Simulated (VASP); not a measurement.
# PdRu3: a set of VASP runs, part 3 of 3

Several runs on PdRu3, each with its own level, job or cell. The cell is invented: it takes the structure of COD entry 1537690, TaRu (space group 221 there), with some of its atoms replaced by other elements, volume scaled by an estimate. It may not be a known or stable phase. Left out of this account: 1 further run (relaxation: this build refused the functional).

VASP 6.6.1, plane waves and PAW; the level of theory is named at each step.

Still holding for the runs below: The k-mesh is coarse for a metal.

So far, pressure (GPa): step 2 (relaxation of the start cell) 0.105; step 3 (second relaxation) 0.00281; step 4 (reference run) 0.0187. The relaxed cell has a = 6.139 Å (conventional setting).

## (5) Total energy, forces and stress (PBE + D4, through ASE), changed input

This step: PBE with D4, spin-polarised from a ferrimagnetic start; plane waves and PAW (Pd, Ru_pv); invented cell (VASP 6.6.1).

A single point gives energy, forces and stress at these settings. A dispersion term adds the long-range attraction that semilocal functionals lack. D4 lets the coefficients depend on atomic charges too. Some settings are moved from the usual, to see what they do.

run.py

```python
import numpy as np
from ase.calculators.vasp import Vasp
from ase import Atoms
from ase.dft.bandgap import bandgap

atoms = Atoms(['Pd', 'Ru', 'Ru', 'Ru'],
              cell=[[0.0, 3.06930834, 3.06930834], [3.06930834, -0.0, 3.06930834], [3.06930834, 3.06930834, -0.0]],
              scaled_positions=[[0.0, 0.0, 0.0], [0.5, 0.5, 0.5], [0.75, 0.75, 0.75], [0.25, 0.25, 0.25]],
              pbc=True)

calc = Vasp(
    xc='pbe',
    pp='PBE',
    prec='Accurate',
    encut=400,
    ediff=1e-06,
    nelm=100,
    ismear=1,
    sigma=0.1,
    lreal=False,
    algo='Normal',
    ivdw=13,
    nbands=34,
    ispin=2,
    lmaxmix=4,
    lorbit=11,
    lwave=False,
    lcharg=False,
    kpar=2,
    isif=2,
    lasph=False,
    pp_version='64',
    setups={'Pd': '', 'Ru': '_pv'},
    kpts=(6, 6, 6),
    gamma=True,
    txt='vasp.out',
    magmom=[0.0, 1.0, -1.0, 1.0],
)
atoms.calc = calc

print("energy (eV):", round(atoms.get_potential_energy(), 6))
print("Fermi level (eV):", round(calc.get_fermi_level(), 4))
print("forces (eV/A):")
print(np.round(atoms.get_forces(), 4))
print("stress (GPa, Voigt, tension positive):", np.round(atoms.get_stress() * 160.21766, 3))
print("magnetic moment (muB):", round(atoms.get_magnetic_moment(), 3))
gap, p1, p2 = bandgap(calc, direct=False)
print("gap on the mesh (eV):", round(gap, 4))
```

Potentials, in the order of the species: Pd and Ru_pv (PBE family, release 64).

Started as:

```bash
> export ASE_VASP_COMMAND="mpirun -np 2 vasp_std"
> python run.py
```

Log:

```text
energy (eV): -32.714249
Fermi level (eV): 11.4146
forces (eV/A):
[[-0.  0. -0.]
 [-0.  0. -0.]
 [-0. -0. -0.]
 [ 0. -0.  0.]]
stress (GPa, Voigt, tension positive): [ 4.52  4.52  4.52 -0.   -0.    0.  ]
magnetic moment (muB): 1.707
gap on the mesh (eV): 0.0
```

Elapsed: 14 s, on 2 MPI ranks of Intel Xeon 6975P-C (Granite Rapids), shared host; peak memory 0.36 GiB.

ASE turned this into the INCAR:

```
ENCUT = 400.000000
SIGMA = 0.100000
EDIFF = 1.00e-06
ALGO = Normal
GGA = PE
PREC = Accurate
ISIF = 2
ISMEAR = 1
ISPIN = 2
KPAR = 2
LMAXMIX = 4
LORBIT = 11
NBANDS = 34
NELM = 100
IVDW = 13
MAGMOM = 1*0.0000 1*1.0000 1*-1.0000 1*1.0000
LASPH = .FALSE.
LCHARG = .FALSE.
LWAVE = .FALSE.
LREAL = .FALSE.
```

ASE turned this into the KPOINTS:

```
KPOINTS created by Atomic Simulation Environment
0
Gamma
6 6 6
0 0 0
```

vasp.out:

```text
[... set-up lines as in an earlier step ...]
 entering main loop
       N       E                     dE             d eps       ncg     rms          rms(c)
DAV:   1     0.481330323573E+03    0.48133E+03   -0.26251E+04  2312   0.133E+03
DAV:   2    -0.197882994558E+02   -0.50112E+03   -0.48649E+03  2418   0.436E+02
DAV:   3    -0.325057837613E+02   -0.12717E+02   -0.12382E+02  2354   0.755E+01
DAV:   4    -0.326699240973E+02   -0.16414E+00   -0.16389E+00  2778   0.758E+00
DAV:   5    -0.326727233692E+02   -0.27993E-02   -0.27991E-02  2470   0.938E-01    0.219E+01
DAV:   6    -0.310177886833E+02    0.16549E+01   -0.71215E+00  2274   0.204E+01    0.859E+00
DAV:   7    -0.318644820632E+02   -0.84669E+00   -0.69916E+00  2306   0.241E+01    0.127E+01
DAV:   8    -0.308343563983E+02    0.10301E+01   -0.35569E+00  2284   0.144E+01    0.449E+00
DAV:   9    -0.307218557087E+02    0.11250E+00   -0.28722E-01  2310   0.592E+00    0.198E+00
DAV:  10    -0.307295191671E+02   -0.76635E-02   -0.64693E-02  2344   0.167E+00    0.972E-01
DAV:  11    -0.307332060224E+02   -0.36869E-02   -0.24782E-02  2370   0.148E+00    0.767E-01
DAV:  12    -0.307307547878E+02    0.24512E-02   -0.21935E-02  2352   0.117E+00    0.313E-01
DAV:  13    -0.307311087063E+02   -0.35392E-03   -0.23220E-03  2396   0.424E-01    0.135E-01
DAV:  14    -0.307313767089E+02   -0.26800E-03   -0.10513E-03  2454   0.190E-01    0.750E-02
DAV:  15    -0.307314782823E+02   -0.10157E-03   -0.55014E-04  2408   0.122E-01    0.377E-02
DAV:  16    -0.307315092174E+02   -0.30935E-04   -0.26960E-04  2438   0.923E-02    0.120E-02
DAV:  17    -0.307315115905E+02   -0.23731E-05   -0.16664E-05  2562   0.237E-02    0.639E-03
DAV:  18    -0.307315120520E+02   -0.46153E-06   -0.44372E-07  1350   0.480E-03
   1 F= -.32712973E+02 E0= -.32714249E+02  d E =0.382656E-02  mag=     1.7069
```

Parts of OUTCAR (step 5):

```text
   k-points           NKPTS =     16   k-points in BZ     NKDIM =     16   number of bands    NBANDS=     34

   NELECT =      52.0000    total number of electrons

 E-fermi :  11.4146

 spin component 1
 k-point     1 :       0.0000    0.0000    0.0000
  band No.  band energies     occupation
    ...
     21       8.5536      1.00000
     22      10.4155      1.00000
     23      10.4155      1.00000
     24      11.1890      1.00320
     25      11.1890      1.00320
     26      11.9373     -0.00000
     27      11.9373     -0.00000
     28      12.6940     -0.00000
     29      12.6940     -0.00000
     30      12.6940     -0.00000
    ...

 k-point     2 :       0.1667    0.0000    0.0000
  band No.  band energies     occupation
    ...
     21       8.9440      1.00000
     22      10.4314      1.00000
     23      10.4314      1.00000
     24      11.1276      1.00019
     25      11.1276      1.00019
     26      11.5662     -0.02695
     27      11.7856     -0.00000
     28      11.7856     -0.00000
     29      12.5126     -0.00000
     30      12.5126     -0.00000
    ...

  DFT-D4 for vdW energy calculation

  Edisp (eV):   -1.98146

  Total      -1.63154    -1.63154    -1.63154    -0.00000     0.00000     0.00000
  in kB     -45.20178   -45.20178   -45.20178    -0.00000     0.00000     0.00000
  external pressure =      -45.20 kB  Pullay stress =        0.00 kB

 POSITION                                       TOTAL-FORCE (eV/Angst)
 -----------------------------------------------------------------------------------
      0.00000      0.00000      0.00000        -0.000000      0.000000     -0.000000
      3.06931      3.06931      3.06931        -0.000000      0.000000     -0.000000
      4.60396      4.60396      4.60396        -0.000000     -0.000000     -0.000000
      1.53465      1.53465      1.53465         0.000000     -0.000000      0.000000
 -----------------------------------------------------------------------------------
    total drift:                               -0.000000     -0.000000     -0.000000

  FREE ENERGIE OF THE ION-ELECTRON SYSTEM (eV)
  ---------------------------------------------------
  free  energy   TOTEN  =       -32.7129733370 eV

  energy  without entropy=      -32.7167998960  energy(sigma->0) =      -32.71424886

 magnetization (x)
# of ion       s       p       d       tot
------------------------------------------
    1       -0.001  -0.014   0.079   0.064
    2        0.000   0.003   1.038   1.040
    3       -0.003  -0.006   0.297   0.288
    4       -0.003  -0.006   0.299   0.290
--------------------------------------------------
tot         -0.007  -0.023   1.713   1.684

[... 3 parts as in an earlier step ...]

[... 18 further parts left out ...]
```

LASPH = .FALSE. is the default, so this changes nothing. At this level the cell is under a tension of 4.5 GPa, so at these settings it is away from equilibrium. Dispersion corrections of this kind ignore metallic screening and tend to overbind metals.

Numbers from this step:

```
SCF cycles                                        : 18
bands                                             : 34
symmetry operations                               : 24
free energy (TOTEN)                               : -32.71 eV
energy at zero smearing                           : -32.71 eV
Fermi energy                                      : 11.41 eV
pressure                                          : -4.520 GPa
moment of the cell, from the last line of the log : 1.707 μB
```

Spin moment in the PAW sphere by atom:

| atom | spin moment in the PAW sphere (μB) |
| --- | --- |
| Pd1 | 0.06 |
| Ru2 | 1.04 |
| Ru3 | 0.29 |
| Ru4 | 0.29 |

The pressure is -4.52 GPa and the largest force 0.000 eV/Å, so the cell is not at a minimum at these settings.

## (6) What came out

```
relaxed volume (PBE, 6×6×6 mesh)                                              : 14.46 Å³/atom
relaxed conventional cell a, b, c (PBE, 6×6×6 mesh)                           : 6.139, 6.139, 6.139 Å
space group after relaxing, within 0.02 Å (held by the run) (PBE, 6×6×6 mesh) : Fm-3m (No. 225)
pressure (PBE, 6×6×6 mesh)                                                    : 0.0187 GPa
```

In words: Relaxation of the start cell: The cell grew by 6.3 % in volume. Total energy, forces and stress (PBE + D4, through ASE), changed input: Of the spin moment in the PAW sphere by atom, the largest in size is 1.04 μB, on Ru2. Spin-orbit coupling is left out; it would split some degenerate bands. The k-sampling is coarse for a metal, so the Fermi level, pressures and the shape of the cell carry errors. No search among competing phases was made. All values are for a static lattice at zero temperature.

[Lines on the potential files, build, host, timing and source positions are cut from VASP's logs without a mark.]

[Logs are printed without paths, hosts, clocks, repeated set-up lines and the standing remarks that a program may print on its own settings, such as how far it seeks lower states.]

[Hosts, paths, dates, database ids (printed as entryN), source tags and the programs' standing remarks are cut or masked in the printed files.]

[A measured line is paired with the nearest computed mode of its activity, which favours agreement.]

[In band tables of VASP the shares of atoms and orbitals are scaled to a sum of 1 inside the atoms' spheres.]
